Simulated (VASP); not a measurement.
# CdPt (P4/mmm) in VASP: a series of runs, part 2 of 3

VASP 6.6.1.

### 3 Single point, r2SCAN

This run uses another cell than the first one, of 17.48 Å³/atom, 1.020 times its volume.

Input file POSCAR:

```
CdPt
1.0
    3.0052278080      0.0000000000      0.0000000000
    0.0000000000      3.0052278080      0.0000000000
    0.0000000000      0.0000000000      3.8715242920
Cd Pt
1 1
Direct
    0.0000000000      0.0000000000      0.0000000000
    0.5000000000      0.5000000000      0.5000000000
```

Input file INCAR.step1:

```
SYSTEM = CdPt
ALGO = Normal ; EDIFF = 1E-4
ENCUT = 520 ; GGA = PE
ISMEAR = -1 ; LASPH = .TRUE.
LCHARG = .FALSE. ; LREAL = .FALSE.
LWAVE = .TRUE. ; NBANDS = 18
NELM = 60 ; PREC = Accurate
SIGMA = 0.1
```

Input file INCAR.step2:

```
SYSTEM = CdPt
ALGO = Normal ; EDIFF = 1E-6
ENCUT = 520 ; ISIF = 2
ISMEAR = -1 ; ISTART = 1
LASPH = .TRUE. ; LCHARG = .FALSE.
LMIXTAU = .TRUE. ; LREAL = .FALSE.
LWAVE = .FALSE. ; METAGGA = R2SCAN
NBANDS = 18 ; NELM = 60
PREC = Accurate ; SIGMA = 0.1
```

Input file KPOINTS:

```
k-points
0
G
  8 8 6
  0 0 0
```

Potentials or basis: VASP PAW PBE potentials, release 64 (Cd, Pt).

On the command line:

```console
$ cat potpaw_PBE.64/Cd/POTCAR potpaw_PBE.64/Pt/POTCAR > POTCAR
$ cp INCAR.step1 INCAR
$ mpirun -np 1 vasp_std > vasp.out
$ cp INCAR.step2 INCAR
$ mpirun -np 1 vasp_std > vasp.out
```

OUTCAR:

```text
SYSTEM = CdPt
   EDIFF = 1E-6
   ENCUT = 520
   ISIF = 2
   ISMEAR = -1
   ISTART = 1
   LASPH = .TRUE.
   LREAL = .FALSE.
   METAGGA = R2SCAN
   NELM = 60
   PREC = Accurate

 ion  position               nearest neighbor table
   1  0.000  0.000  0.000-   2 2.87   2 2.87   2 2.87   2 2.87   2 2.87   2 2.87   2 2.87   2 2.87

   2  0.500  0.500  0.500-   1 2.87   1 2.87   1 2.87   1 2.87   1 2.87   1 2.87   1 2.87   1 2.87

  LATTYP: Found a simple tetragonal cell.
 ALAT       =     3.0052278080
 C/A-ratio  =     1.2882631665

  Lattice vectors:

 A1 = (   3.0052278080,   0.0000000000,   0.0000000000)
 A2 = (   0.0000000000,   3.0052278080,   0.0000000000)
 A3 = (   0.0000000000,   0.0000000000,   3.8715242920)

Analysis of symmetry for initial positions (statically):
=====================================================================
 Subroutine PRICEL returns:
 Original cell was already a primitive cell.

 Routine SETGRP: Setting up the symmetry group for a
 simple tetragonal supercell.

 Subroutine GETGRP returns: Found 16 space group operations
 (whereof 16 operations were pure point group operations)
 out of a pool of 16 trial point group operations.

The static configuration has the point symmetry D_4h.

Analysis of symmetry for dynamics (positions and initial velocities):
=====================================================================
 Subroutine PRICEL returns:
 Original cell was already a primitive cell.

 Routine SETGRP: Setting up the symmetry group for a
 simple tetragonal supercell.

 Subroutine GETGRP returns: Found 16 space group operations
 (whereof 16 operations were pure point group operations)
 out of a pool of 16 trial point group operations.

The dynamic configuration has the point symmetry D_4h.

 Subroutine INISYM returns: Found 16 space group operations
 (whereof 16 operations are pure point group operations),
 and found     1 'primitive' translations

----------------------------------------------------------------------------------------

                                     Primitive cell

  volume of cell :      34.9653

  direct lattice vectors                    reciprocal lattice vectors
     3.005227808  0.000000000  0.000000000     0.332753476  0.000000000  0.000000000
     0.000000000  3.005227808  0.000000000     0.000000000  0.332753476  0.000000000
     0.000000000  0.000000000  3.871524292     0.000000000  0.000000000  0.258296197

  length of vectors
     3.005227808  3.005227808  3.871524292     0.332753476  0.332753476  0.258296197

  position of ions in fractional coordinates (direct lattice)
     0.000000000  0.000000000  0.000000000
     0.500000000  0.500000000  0.500000000

  ion indices of the primitive-cell ions
   primitive index   ion index
                 1           1
                 2           2

----------------------------------------------------------------------------------------

 KPOINTS: k-points

Automatic generation of k-mesh.
 Grid dimensions read from file:
 generate k-points for:    8    8    6

 Generating k-lattice:

  Cartesian coordinates                     Fractional coordinates (reciprocal lattice)
     0.041594185  0.000000000  0.000000000     0.125000000  0.000000000  0.000000000
     0.000000000  0.041594185  0.000000000     0.000000000  0.125000000  0.000000000
     0.000000000  0.000000000  0.043049366     0.000000000  0.000000000  0.166666667

  Length of vectors
     0.041594185  0.041594185  0.043049366

  Shift w.r.t. Gamma in fractional coordinates (k-lattice)
     0.000000000  0.000000000  0.000000000

 Subroutine IBZKPT returns following result:
 ===========================================

 Found     60 irreducible k-points:

 Following reciprocal coordinates:
            Coordinates               Weight
  0.000000  0.000000  0.000000      1.000000
  0.125000  0.000000  0.000000      4.000000
  0.250000  0.000000  0.000000      4.000000
  0.375000  0.000000  0.000000      4.000000
  0.500000  0.000000  0.000000      2.000000
  0.125000  0.125000  0.000000      4.000000
[... 16 lines left out ...]
  0.375000  0.125000  0.166667     16.000000
  0.500000  0.125000  0.166667      8.000000
 [... further k-points ...]
   k-points           NKPTS =     60   k-points in BZ     NKDIM =     60   number of bands    NBANDS=     18
   number of dos      NEDOS =    301   number of ions     NIONS =      2
   total plane-waves  NPLWV =  17280
   dimension x,y,z NGX =    24 NGY =   24 NGZ =   30
   dimension x,y,z NGXF=    48 NGYF=   48 NGZF=   60
   ions per type =               1   1
   NGX,Y,Z   is equivalent  to a cutoff of  13.28, 13.28, 12.88 a.u.
   NGXF,Y,Z  is equivalent  to a cutoff of  26.55, 26.55, 25.76 a.u.
 SYSTEM =  CdPt
   PREC   = accura    normal or accurate (medium, high low for compatibility)
   ISTART =      1    job   : 0-new  1-cont  2-samecut
   ICHARG =      0    charge: 1-file 2-atom 10-const
   ISPIN  =      1    spin polarized calculation?
   LNONCOLLINEAR =      F non collinear calculations
   LSORBIT =      F    spin-orbit coupling
   LASPH  =      T    aspherical Exc in radial PAW
   ENCUT  =  520.0 eV  38.22 Ry    6.18 a.u.   5.59  5.59  7.20*2*pi/ulx,y,z
   NELM   =     60;   NELMIN=  2; NELMDL=  0     # of ELM steps
   EDIFF  = 0.1E-05   stopping-criterion for ELM
   LREAL  =      F    real-space projection
   EDIFFG = 0.1E-04   stopping-criterion for IOM
   NSW    =      0    number of steps for IOM
   IBRION =     -1    ionic relax: 0-MD 1-quasi-New 2-CG
   NFREE  =      0    steps in history (QN), initial steepest desc. (CG)
   ISIF   =      2    stress and relaxation
   ISYM   =      2    0-nonsym 1-usesym 2-fastsym
   POTIM  = 0.5000    time-step for ionic-motion
   TEBEG  =    0.0;   TEEND  =   0.0 temperature during run
   PSTRESS=    0.0 pullay stress
   NELECT =      22.0000    total number of electrons
   NUPDOWN=      -1.0000    fix difference up-down
   EMIN   =  10.00;   EMAX   =-10.00  energy-range for DOS
   EFERMI =   0.00;   METHOD = LEGACY
   ISMEAR =    -1;   SIGMA  =   0.10  broadening in eV -4-tet -1-fermi 0-gaus
   EFERMI_NEDOS =   21; number of points for ismear=-14 and -15
   IALGO  =     38    algorithm
   IMIX   =      4    mixing-type and parameters
     AMIX     =   0.40;   BMIX     =  1.00
     AMIX_MAG =   1.60;   BMIX_MAG =  1.00
  volume/ion in A,a.u.               =      17.48       117.98
  Fermi-wavevector in a.u.,A,eV,Ry     =   1.402825  2.650955 26.775145  1.967918
  Thomas-Fermi vector in A             =   2.525548
   LORBIT       =      0    0 simple, 1 ext, 2 COOP (PROOUT), +10 PAW based schemes
   METAGGA = R2SCAN    functional components
   LHFCALC =     F    Hartree Fock is set to
   AEXX    =    0.0000 exact exchange contribution
   IVDW    =     0    specifies the selected vdW correction
   LEPSILON=     F    determine dielectric tensor
   LRPA    =     F    only Hartree local field effects (RPA)
 non-spin polarized calculation
  energy-cutoff  :      520.00
  volume of cell :       34.97
 maximum number of plane-waves:       959
 NGX is ok and might be reduce to    24
   NGX = 11   NGY = 11   NGZ = 15

 number of electron      22.0000002 magnetization

 Free energy of the ion-electron system (eV)
  ---------------------------------------------------
  ext. energy  EPLUGINS =         0.00000000
  ---------------------------------------------------
  free energy    TOTEN  =       -72.36774109 eV

  energy without entropy =      -72.34987038  energy(sigma->0) =      -72.35880574

 E-fermi :   6.1406     XC(G=0): -13.2872

 val. band max:        6.1390030335   @ k =   0.5000   0.1250   0.5000
 cond. band min:       6.1508316382   @ k =   0.5000   0.5000   0.0000
 fundamental gap:      0.0118286046
 Fermi energy:         6.1406404156

 k-point     1 :       0.0000    0.0000    0.0000
  band No.  band energies     occupation
      1      -3.6123      2.00000
      2      -3.4418      2.00000
      3      -3.2701      2.00000
      4      -2.5160      2.00000
      5      -2.5160      2.00000
      6      -2.2455      2.00000
[... 10 lines left out ...]
     17      22.0899      0.00000
     18      22.2139      0.00000

 k-point     2 :       0.1250    0.0000    0.0000
  band No.  band energies     occupation
      1      -3.5294      2.00000
      2      -3.2538      2.00000
      3      -3.0215      2.00000
      4      -2.5879      2.00000
      5      -2.4898      2.00000
      6      -2.3042      2.00000
[... 10 lines left out ...]
     17      22.2803      0.00000
     18      24.1675      0.00000
[... 442 lines left out ...]
 k-point    24 :       0.5000    0.1250    0.1667
  band No.  band energies     occupation
      1      -3.1756      2.00000
      2      -3.0549      2.00000
      3      -2.8159      2.00000
      4      -2.5415      2.00000
      5      -2.4295      2.00000
      6       1.2678      2.00000
[... 10 lines left out ...]
     17      19.7448      0.00000
     18      20.8348      0.00000

 [... further k-points ...]
[... 5 lines left out ...]
  --------------------------------------------------------------------------------------
  -------------------------------------------------------------------------------------
  Total       -0.6614643     -0.6614643     -0.5379943      0.0000000     -0.0000000      0.0000000
  in kB      -30.3096018    -30.3096018    -24.6519591      0.0000000     -0.0000000      0.0000000
  external PRESSURE =     -28.4237209 kB  Pullay stress =       0.0000000 kB

 VOLUME and BASIS-vectors are now :
 -----------------------------------------------------------------------------
  energy-cutoff  :      520.00
  volume of cell :       34.97
      direct lattice vectors                 reciprocal lattice vectors
     3.005227808  0.000000000  0.000000000     0.332753476  0.000000000  0.000000000
     0.000000000  3.005227808  0.000000000     0.000000000  0.332753476  0.000000000
     0.000000000  0.000000000  3.871524292     0.000000000  0.000000000  0.258296197

 POSITION                                       TOTAL-FORCE (eV/Angst)
 -----------------------------------------------------------------------------------
      0.00000      0.00000      0.00000         0.000000      0.000000      0.000000
      1.50261      1.50261      1.93576         0.000000      0.000000      0.000000
 -----------------------------------------------------------------------------------
    total drift:                                0.000000      0.000000     -0.000000

  FREE ENERGIE OF THE ION-ELECTRON SYSTEM (eV)
  ---------------------------------------------------
  free  energy   TOTEN  =       -72.3677410921 eV

  energy  without entropy=      -72.3498703785  energy(sigma->0) =      -72.35880574
```

It took 40 s on 1 thread of Intel Xeon 6975P-C (Granite Rapids), shared host; peak memory 0.18 GiB.

What came out:

```
Free energy            : -72.3677 eV
Pressure               : -2.8 GPa
Band gap on the k mesh : zero (band 11 reaches 10.29 eV, above the bottom of band 12 at 4.57 eV)
```

Caveat: the PAW data sets were made with another functional, which shifts forces and pressure a little; spin-orbit coupling is left out, which moves the levels of the heavy elements.

(Continued in part 3 of 3.)
